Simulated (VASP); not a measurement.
# LiPb in VASP: notebook, part 3 of 3

VASP 6.6.1. Earlier steps stand in the parts before.

## (4) Single point, r2SCAN (strain +0.025 along x and y, +0.025 along z)

Input file POSCAR:

```
LiPb
1.0
    3.6100500000      0.0000000000      0.0000000000
    0.0000000000      3.6100500000      0.0000000000
    0.0000000000      0.0000000000      3.6100500000
Li Pb
1 1
Direct
    0.5000000000      0.5000000000      0.5000000000
    0.0000000000      0.0000000000      0.0000000000
```

Input file INCAR.step1:

```
SYSTEM = LiPb
ALGO = Normal ; EDIFF = 1E-4
ENCUT = 520 ; GGA = PE
ISMEAR = 0 ; LASPH = .True.
LCHARG = .False. ; LREAL = .False.
LWAVE = .True. ; NBANDS = 16
NELM = 100 ; PREC = Accurate
SIGMA = 0.15
```

Input file INCAR.step2:

```
SYSTEM = LiPb
ALGO = Normal ; EDIFF = 1E-6
ENCUT = 520 ; ISIF = 2
ISMEAR = 0 ; ISTART = 1
LASPH = .True. ; LCHARG = .False.
LMIXTAU = .True. ; LREAL = .False.
LWAVE = .False. ; METAGGA = R2SCAN
NBANDS = 16 ; NELM = 100
PREC = Accurate ; SIGMA = 0.15
```

Input file KPOINTS:

```
k-points
0
Gamma
  14 14 14
  0 0 0
```

Potentials or basis: VASP PAW PBE potentials, release 64 (Li_sv, Pb_d).

On the command line:

```bash
> cat potpaw_PBE.64/Li_sv/POTCAR potpaw_PBE.64/Pb_d/POTCAR > POTCAR
> cp INCAR.step1 INCAR
> mpirun -np 1 vasp_std > vasp.out
> cp INCAR.step2 INCAR
> mpirun -np 1 vasp_std > vasp.out
```

OUTCAR:

```text
SYSTEM = LiPb
   EDIFF = 1E-6
   ENCUT = 520
   ISIF = 2
   ISMEAR = 0
   ISTART = 1
   LASPH = .True.
   LREAL = .False.
   METAGGA = R2SCAN
   NELM = 100
   PREC = Accurate

 ion  position               nearest neighbor table
   1  0.500  0.500  0.500-   2 3.13   2 3.13   2 3.13   2 3.13   2 3.13   2 3.13   2 3.13   2 3.13

   2  0.000  0.000  0.000-   1 3.13   1 3.13   1 3.13   1 3.13   1 3.13   1 3.13   1 3.13   1 3.13

  LATTYP: Found a simple cubic cell.
 ALAT       =     3.6100500000

  Lattice vectors:

 A1 = (   3.6100500000,   0.0000000000,   0.0000000000)
 A2 = (   0.0000000000,   3.6100500000,   0.0000000000)
 A3 = (   0.0000000000,   0.0000000000,   3.6100500000)

Analysis of symmetry for initial positions (statically):
=====================================================================
 Subroutine PRICEL returns:
 Original cell was already a primitive cell.

 Routine SETGRP: Setting up the symmetry group for a
 simple cubic supercell.

 Subroutine GETGRP returns: Found 48 space group operations
 (whereof 48 operations were pure point group operations)
 out of a pool of 48 trial point group operations.

The static configuration has the point symmetry O_h .

[... 162 lines left out ...]

 val. band max:        4.9485138279   @ k =   0.2857   0.2143   0.0000
 cond. band min:       4.9827920432   @ k =   0.4286   0.2857   0.2857
 fundamental gap:      0.0342782153
 Fermi energy:         4.9553332310

 k-point     1 :       0.0000    0.0000    0.0000
  band No.  band energies     occupation
      1     -43.5709      2.00000
      2     -12.4449      2.00000
      3     -12.4449      2.00000
      4     -12.2247      2.00000
      5     -12.2247      2.00000
      6     -12.2247      2.00000
[... 433 lines left out ...]
      3     -12.3165      2.00000
      4     -12.2787      2.00000
      5     -12.2462      2.00000
      6     -12.2422      2.00000
[... 8 lines left out ...]
     15      16.7031      0.00000
     16      18.6910      0.00000

 [... further k-points ...]

------------------------ aborting loop because EDIFF is reached ----------------------------------------

  FORCE on cell =-STRESS in cart. coord.  units (eV):
  Direction    XX          YY          ZZ          XY          YZ          ZX
  --------------------------------------------------------------------------------------
  -------------------------------------------------------------------------------------
  Total       -0.6045712     -0.6045712     -0.6045712     -0.0000000     -0.0000000     -0.0000000
  in kB      -20.5882012    -20.5882012    -20.5882012     -0.0000000     -0.0000000     -0.0000000
  external PRESSURE =     -20.5882012 kB  Pullay stress =       0.0000000 kB

 VOLUME and BASIS-vectors are now :
 -----------------------------------------------------------------------------
  energy-cutoff  :      520.00
  volume of cell :       47.05
      direct lattice vectors                 reciprocal lattice vectors
     3.610050000  0.000000000  0.000000000     0.277004474  0.000000000  0.000000000
     0.000000000  3.610050000  0.000000000     0.000000000  0.277004474  0.000000000
     0.000000000  0.000000000  3.610050000     0.000000000  0.000000000  0.277004474

 POSITION                                       TOTAL-FORCE (eV/Angst)
 -----------------------------------------------------------------------------------
      1.80503      1.80503      1.80503         0.000000      0.000000      0.000000
      0.00000      0.00000      0.00000         0.000000      0.000000      0.000000
 -----------------------------------------------------------------------------------
    total drift:                                0.000000      0.000000      0.000000

  FREE ENERGIE OF THE ION-ELECTRON SYSTEM (eV)
  ---------------------------------------------------
  free  energy   TOTEN  =       -59.3187862391 eV

  energy  without entropy=      -59.3111228193  energy(sigma->0) =      -59.31495453
```

OSZICAR.step1:

```text
N       E                     dE             d eps       ncg     rms          rms(c)
DAV:   1     0.132676945451E+03    0.13268E+03   -0.77648E+03  3848   0.112E+03
DAV:   2     0.325560899947E+01   -0.12942E+03   -0.12479E+03  4168   0.305E+02
DAV:   3    -0.589810741304E+01   -0.91537E+01   -0.90553E+01  7376   0.726E+01
DAV:   4    -0.606478688523E+01   -0.16668E+00   -0.16391E+00  4496   0.830E+00
DAV:   5    -0.607210362972E+01   -0.73167E-02   -0.73140E-02  6328   0.167E+00    0.106E+00
DAV:   6    -0.603536480417E+01    0.36739E-01   -0.47778E-02  4992   0.326E+00    0.520E-01
DAV:   7    -0.602735019423E+01    0.80146E-02   -0.17549E-02  5360   0.173E+00    0.158E-01
DAV:   8    -0.602676026090E+01    0.58993E-03   -0.11925E-03  5640   0.452E-01    0.157E-02
DAV:   9    -0.602676657367E+01   -0.63128E-05   -0.91869E-05  3920   0.925E-02
   1 F= -.60267666E+01 E0= -.60230410E+01  d E =-.745106E-02
```

Wall time 7.4 min (1 thread of Oxide Virtual Turin-like, shared host); peak memory 0.19 GiB.

Results:

- Free energy: -59.3188 eV
- Band gap on the k mesh: zero (an odd number of electrons rules out a gap without spin polarisation)

Caveat: the cell differs from its parent crystal (strain +0.025 along x and y, +0.025 along z); the cutoff is under 1.25 times the usual one of these potentials, so pressure, stress and relaxed cells hold a basis-set (Pulay) error; the PAW data sets were made with another functional, which shifts forces and pressure a little; spin-orbit coupling is left out, which moves the levels of the heavy elements.

## (5) Single point, r2SCAN (strain +0.050 along x and y, +0.050 along z)

Input file POSCAR:

```
LiPb
1.0
    3.6981000000      0.0000000000      0.0000000000
    0.0000000000      3.6981000000      0.0000000000
    0.0000000000      0.0000000000      3.6981000000
Li Pb
1 1
Direct
    0.5000000000      0.5000000000      0.5000000000
    0.0000000000      0.0000000000      0.0000000000
```

Input file INCAR.step1:

```
SYSTEM = LiPb
ALGO = Normal
EDIFF = 1E-4
ENCUT = 520
GGA = PE
ISMEAR = 0
LASPH = .True.
LCHARG = .False.
LREAL = .False.
LWAVE = .True.
NBANDS = 16
NELM = 80
PREC = Accurate
SIGMA = 0.15
```

Input file INCAR.step2:

```
SYSTEM = LiPb
ALGO = Normal
EDIFF = 1E-6
ENCUT = 520
ISIF = 2
ISMEAR = 0
ISTART = 1
LASPH = .True.
LCHARG = .False.
LMIXTAU = .True.
LREAL = .False.
LWAVE = .False.
METAGGA = R2SCAN
NBANDS = 16
NELM = 80
PREC = Accurate
SIGMA = 0.15
```

KPOINTS is that of step 4.

On the command line:

```bash
> cat potpaw_PBE.64/Li_sv/POTCAR potpaw_PBE.64/Pb_d/POTCAR > POTCAR
> cp INCAR.step1 INCAR
> mpirun -np 1 vasp_std > vasp.out
> cp INCAR.step2 INCAR
> mpirun -np 1 vasp_std > vasp.out
```

Run time: 4.9 min. Hardware: 1 thread of Oxide Virtual Turin-like, shared host; peak memory 0.2 GiB.

The run converged. Its results:

* Free energy: -59.2573 eV
* Band gap on the k mesh: zero (an odd number of electrons rules out a gap without spin polarisation)

Levels at points of the mesh, in eV from the Fermi level:
```csv
k point,band 6,band 7,band 8,band 9,band 10,band 11,band 12,band 13
"(0.00, 0.00, 0.00)",-17.15,-10.37,2.31,2.31,2.31,5.18,6.48,6.48
"(0.50, 0.00, 0.00)",-17.14,-9.03,-3.66,4.27,4.27,5.85,7.63,7.63
"(0.50, 0.50, 0.00)",-17.05,-7.59,-2.49,-2.49,2.56,5.85,8.99,9.22
"(0.50, 0.50, 0.50)",-17.05,-6.26,-0.55,-0.55,-0.55,2.87,2.87,2.87
```

Caveat: the cell differs from its parent crystal (strain +0.050 along x and y, +0.050 along z); the cutoff is under 1.25 times the usual one of these potentials, so pressure, stress and relaxed cells hold a basis-set (Pulay) error; the PAW data sets were made with another functional, which shifts forces and pressure a little; spin-orbit coupling is left out, which moves the levels of the heavy elements.

## (6) Single point, r2SCAN (strain -0.050 along x and y, -0.025 along z)

Input file POSCAR:

```
LiPb
1.0
    3.3459000000      0.0000000000      0.0000000000
    0.0000000000      3.3459000000      0.0000000000
    0.0000000000      0.0000000000      3.4339500000
Li Pb
1 1
Direct
    0.5000000000      0.5000000000      0.5000000000
    0.0000000000      0.0000000000      0.0000000000
```

Input file INCAR.step1:

```
SYSTEM = LiPb
PREC = Accurate ; ENCUT = 520
ISMEAR = 0 ; SIGMA = 0.15
LREAL = .False. ; LASPH = .True.
NELM = 100 ; NBANDS = 16
GGA = PE ; ALGO = Normal
EDIFF = 1E-4 ; LWAVE = .True.
LCHARG = .False.
```

Input file INCAR.step2:

```
SYSTEM = LiPb
PREC = Accurate ; ENCUT = 520
EDIFF = 1E-6 ; ISMEAR = 0
SIGMA = 0.15 ; LREAL = .False.
LASPH = .True. ; NELM = 100
ALGO = Normal ; ISIF = 2
LWAVE = .False. ; LCHARG = .False.
METAGGA = R2SCAN ; LMIXTAU = .True.
NBANDS = 16 ; ISTART = 1
```

Input file KPOINTS:

```
regular mesh
0
Gamma
  14 14 14
  0 0 0
```

Potentials or basis: VASP PAW PBE potentials, release 64 (Li_sv, Pb_d).

On the command line:

```bash
> cat potpaw_PBE.64/Li_sv/POTCAR potpaw_PBE.64/Pb_d/POTCAR > POTCAR
> cp INCAR.step1 INCAR
> mpirun -np 1 vasp_std > vasp.out
> cp INCAR.step2 INCAR
> mpirun -np 1 vasp_std > vasp.out
```

Wall time 17 min (1 thread of Oxide Virtual Turin-like, shared host); peak memory 0.26 GiB.

It converged, with:

```
Free energy            : -59.2217 eV
Band gap on the k mesh : zero (an odd number of electrons rules out a gap without spin polarisation)
```

Levels at points of the mesh, in eV from the Fermi level:
```
           k point  band 6  band 7  band 8  band 9  band 10  band 11
(0.00, 0.00, 0.00)  -17.37  -11.99    2.07    2.76     2.76     6.79
(0.50, 0.00, 0.00)  -17.37   -9.89   -4.89    5.00     5.72     7.45
(0.50, 0.50, 0.00)  -17.17   -7.45   -3.52   -3.52     2.92     7.60
(0.00, 0.00, 0.50)  -17.36  -10.15   -4.92    5.48     5.48     7.81
(0.50, 0.00, 0.50)  -17.20   -7.73   -3.70   -3.55     2.77     8.09
(0.50, 0.50, 0.50)  -17.17   -5.40   -1.09   -1.09    -0.85     2.75
```

Caveat: the cell differs from its parent crystal (strain -0.050 along x and y, -0.025 along z); the cutoff is under 1.25 times the usual one of these potentials, so pressure, stress and relaxed cells hold a basis-set (Pulay) error; the PAW data sets were made with another functional, which shifts forces and pressure a little; spin-orbit coupling is left out, which moves the levels of the heavy elements.

## (7) Single point, r2SCAN (strain -0.050 along x and y, +0.000 along z)

POSCAR, as its differences from that of step 6:

```diff
@@ -4,3 +4,3 @@
     0.0000000000      3.3459000000      0.0000000000
-    0.0000000000      0.0000000000      3.4339500000
+    0.0000000000      0.0000000000      3.5220000000
 Li Pb
```

Input file INCAR.step1:

```
SYSTEM = LiPb
PREC = Accurate
ENCUT = 520
ISMEAR = 0
SIGMA = 0.15
LREAL = .FALSE.
LASPH = .TRUE.
NELM = 100
NBANDS = 16
GGA = PE
ALGO = Normal
EDIFF = 1E-4
LWAVE = .TRUE.
LCHARG = .FALSE.
```

Input file INCAR.step2:

```
SYSTEM = LiPb
PREC = Accurate
ENCUT = 520
EDIFF = 1E-7
ISMEAR = 0
SIGMA = 0.15
LREAL = .FALSE.
LASPH = .TRUE.
NELM = 100
ALGO = Normal
ISIF = 2
LWAVE = .FALSE.
LCHARG = .FALSE.
METAGGA = R2SCAN
LMIXTAU = .TRUE.
NBANDS = 16
ISTART = 1
```

Input file KPOINTS:

```
Automatic mesh
0
G
  14 14 14
  0 0 0
```

On the command line:

```bash
> cat potpaw_PBE.64/Li_sv/POTCAR potpaw_PBE.64/Pb_d/POTCAR > POTCAR
> cp INCAR.step1 INCAR
> mpirun -np 1 vasp_std > vasp.out
> cp INCAR.step2 INCAR
> mpirun -np 1 vasp_std > vasp.out
```

It took 23 min on 1 thread of Oxide Virtual Turin-like, shared host; peak memory 0.27 GiB.

Results (log left out):

```
Free energy            : -59.2516 eV
Band gap on the k mesh : zero (an odd number of electrons rules out a gap without spin polarisation)
```

Levels at points of the mesh, in eV from the Fermi level:
| k point | band 4 | band 5 | band 6 | band 7 | band 8 | band 9 | band 10 | band 11 | band 12 | band 13 |
| --- | --- | --- | --- | --- | --- | --- | --- | --- | --- | --- |
| (0.00, 0.00, 0.00) | -17.34 | -17.34 | -17.32 | -11.80 | 1.66 | 2.98 | 2.98 | 6.31 | 7.47 | 7.93 |
| (0.50, 0.00, 0.00) | -17.46 | -17.38 | -17.33 | -9.69 | -4.74 | 4.55 | 5.93 | 7.08 | 7.75 | 8.69 |
| (0.50, 0.50, 0.00) | -17.47 | -17.47 | -17.12 | -7.26 | -3.32 | -3.32 | 3.00 | 7.13 | 9.11 | 9.48 |
| (0.00, 0.00, 0.50) | -17.43 | -17.43 | -17.31 | -10.19 | -4.79 | 5.47 | 5.47 | 7.84 | 8.66 | 8.66 |
| (0.50, 0.00, 0.50) | -17.44 | -17.41 | -17.17 | -7.78 | -3.66 | -3.38 | 2.72 | 8.06 | 10.00 | 10.40 |
| (0.50, 0.50, 0.50) | -17.60 | -17.17 | -17.12 | -5.46 | -1.09 | -1.09 | -0.63 | 2.76 | 2.76 | 2.91 |

Caveat: the cell differs from its parent crystal (strain -0.050 along x and y, +0.000 along z); the cutoff is under 1.25 times the usual one of these potentials, so pressure, stress and relaxed cells hold a basis-set (Pulay) error; the PAW data sets were made with another functional, which shifts forces and pressure a little; spin-orbit coupling is left out, which moves the levels of the heavy elements.

## (8) The runs side by side

```tsv
cell	gap on the mesh (eV)
a = 3.346 Å, 2 atoms	none
a = 3.434 Å, 2 atoms	none
a = 3.610 Å, 2 atoms	none
a = 3.698 Å, 2 atoms	none
a = 3.346, b = 3.346, c = 3.434 Å, 2 atoms	none
a = 3.346, b = 3.346, c = 3.522 Å, 2 atoms	none
```

Alike in all rows: task single point; level r2SCAN; potentials or basis VASP PAW PBE potentials, release 64 (Li_sv, Pb_d); no spin polarisation; k mesh 14 × 14 × 14; cutoff (eV) 520; smearing gaussian 0.15 eV.

Caveats: the cutoff is under 1.25 times the usual one of these potentials, so pressure, stress and relaxed cells hold a basis-set (Pulay) error; the PAW data sets were made with another functional, which shifts forces and pressure a little; spin-orbit coupling is left out, which moves the levels of the heavy elements.

Absolute energies hang on the potentials; compare differences alone.

The gap in the log of VASP goes by the Fermi energy; the results here count the filled bands.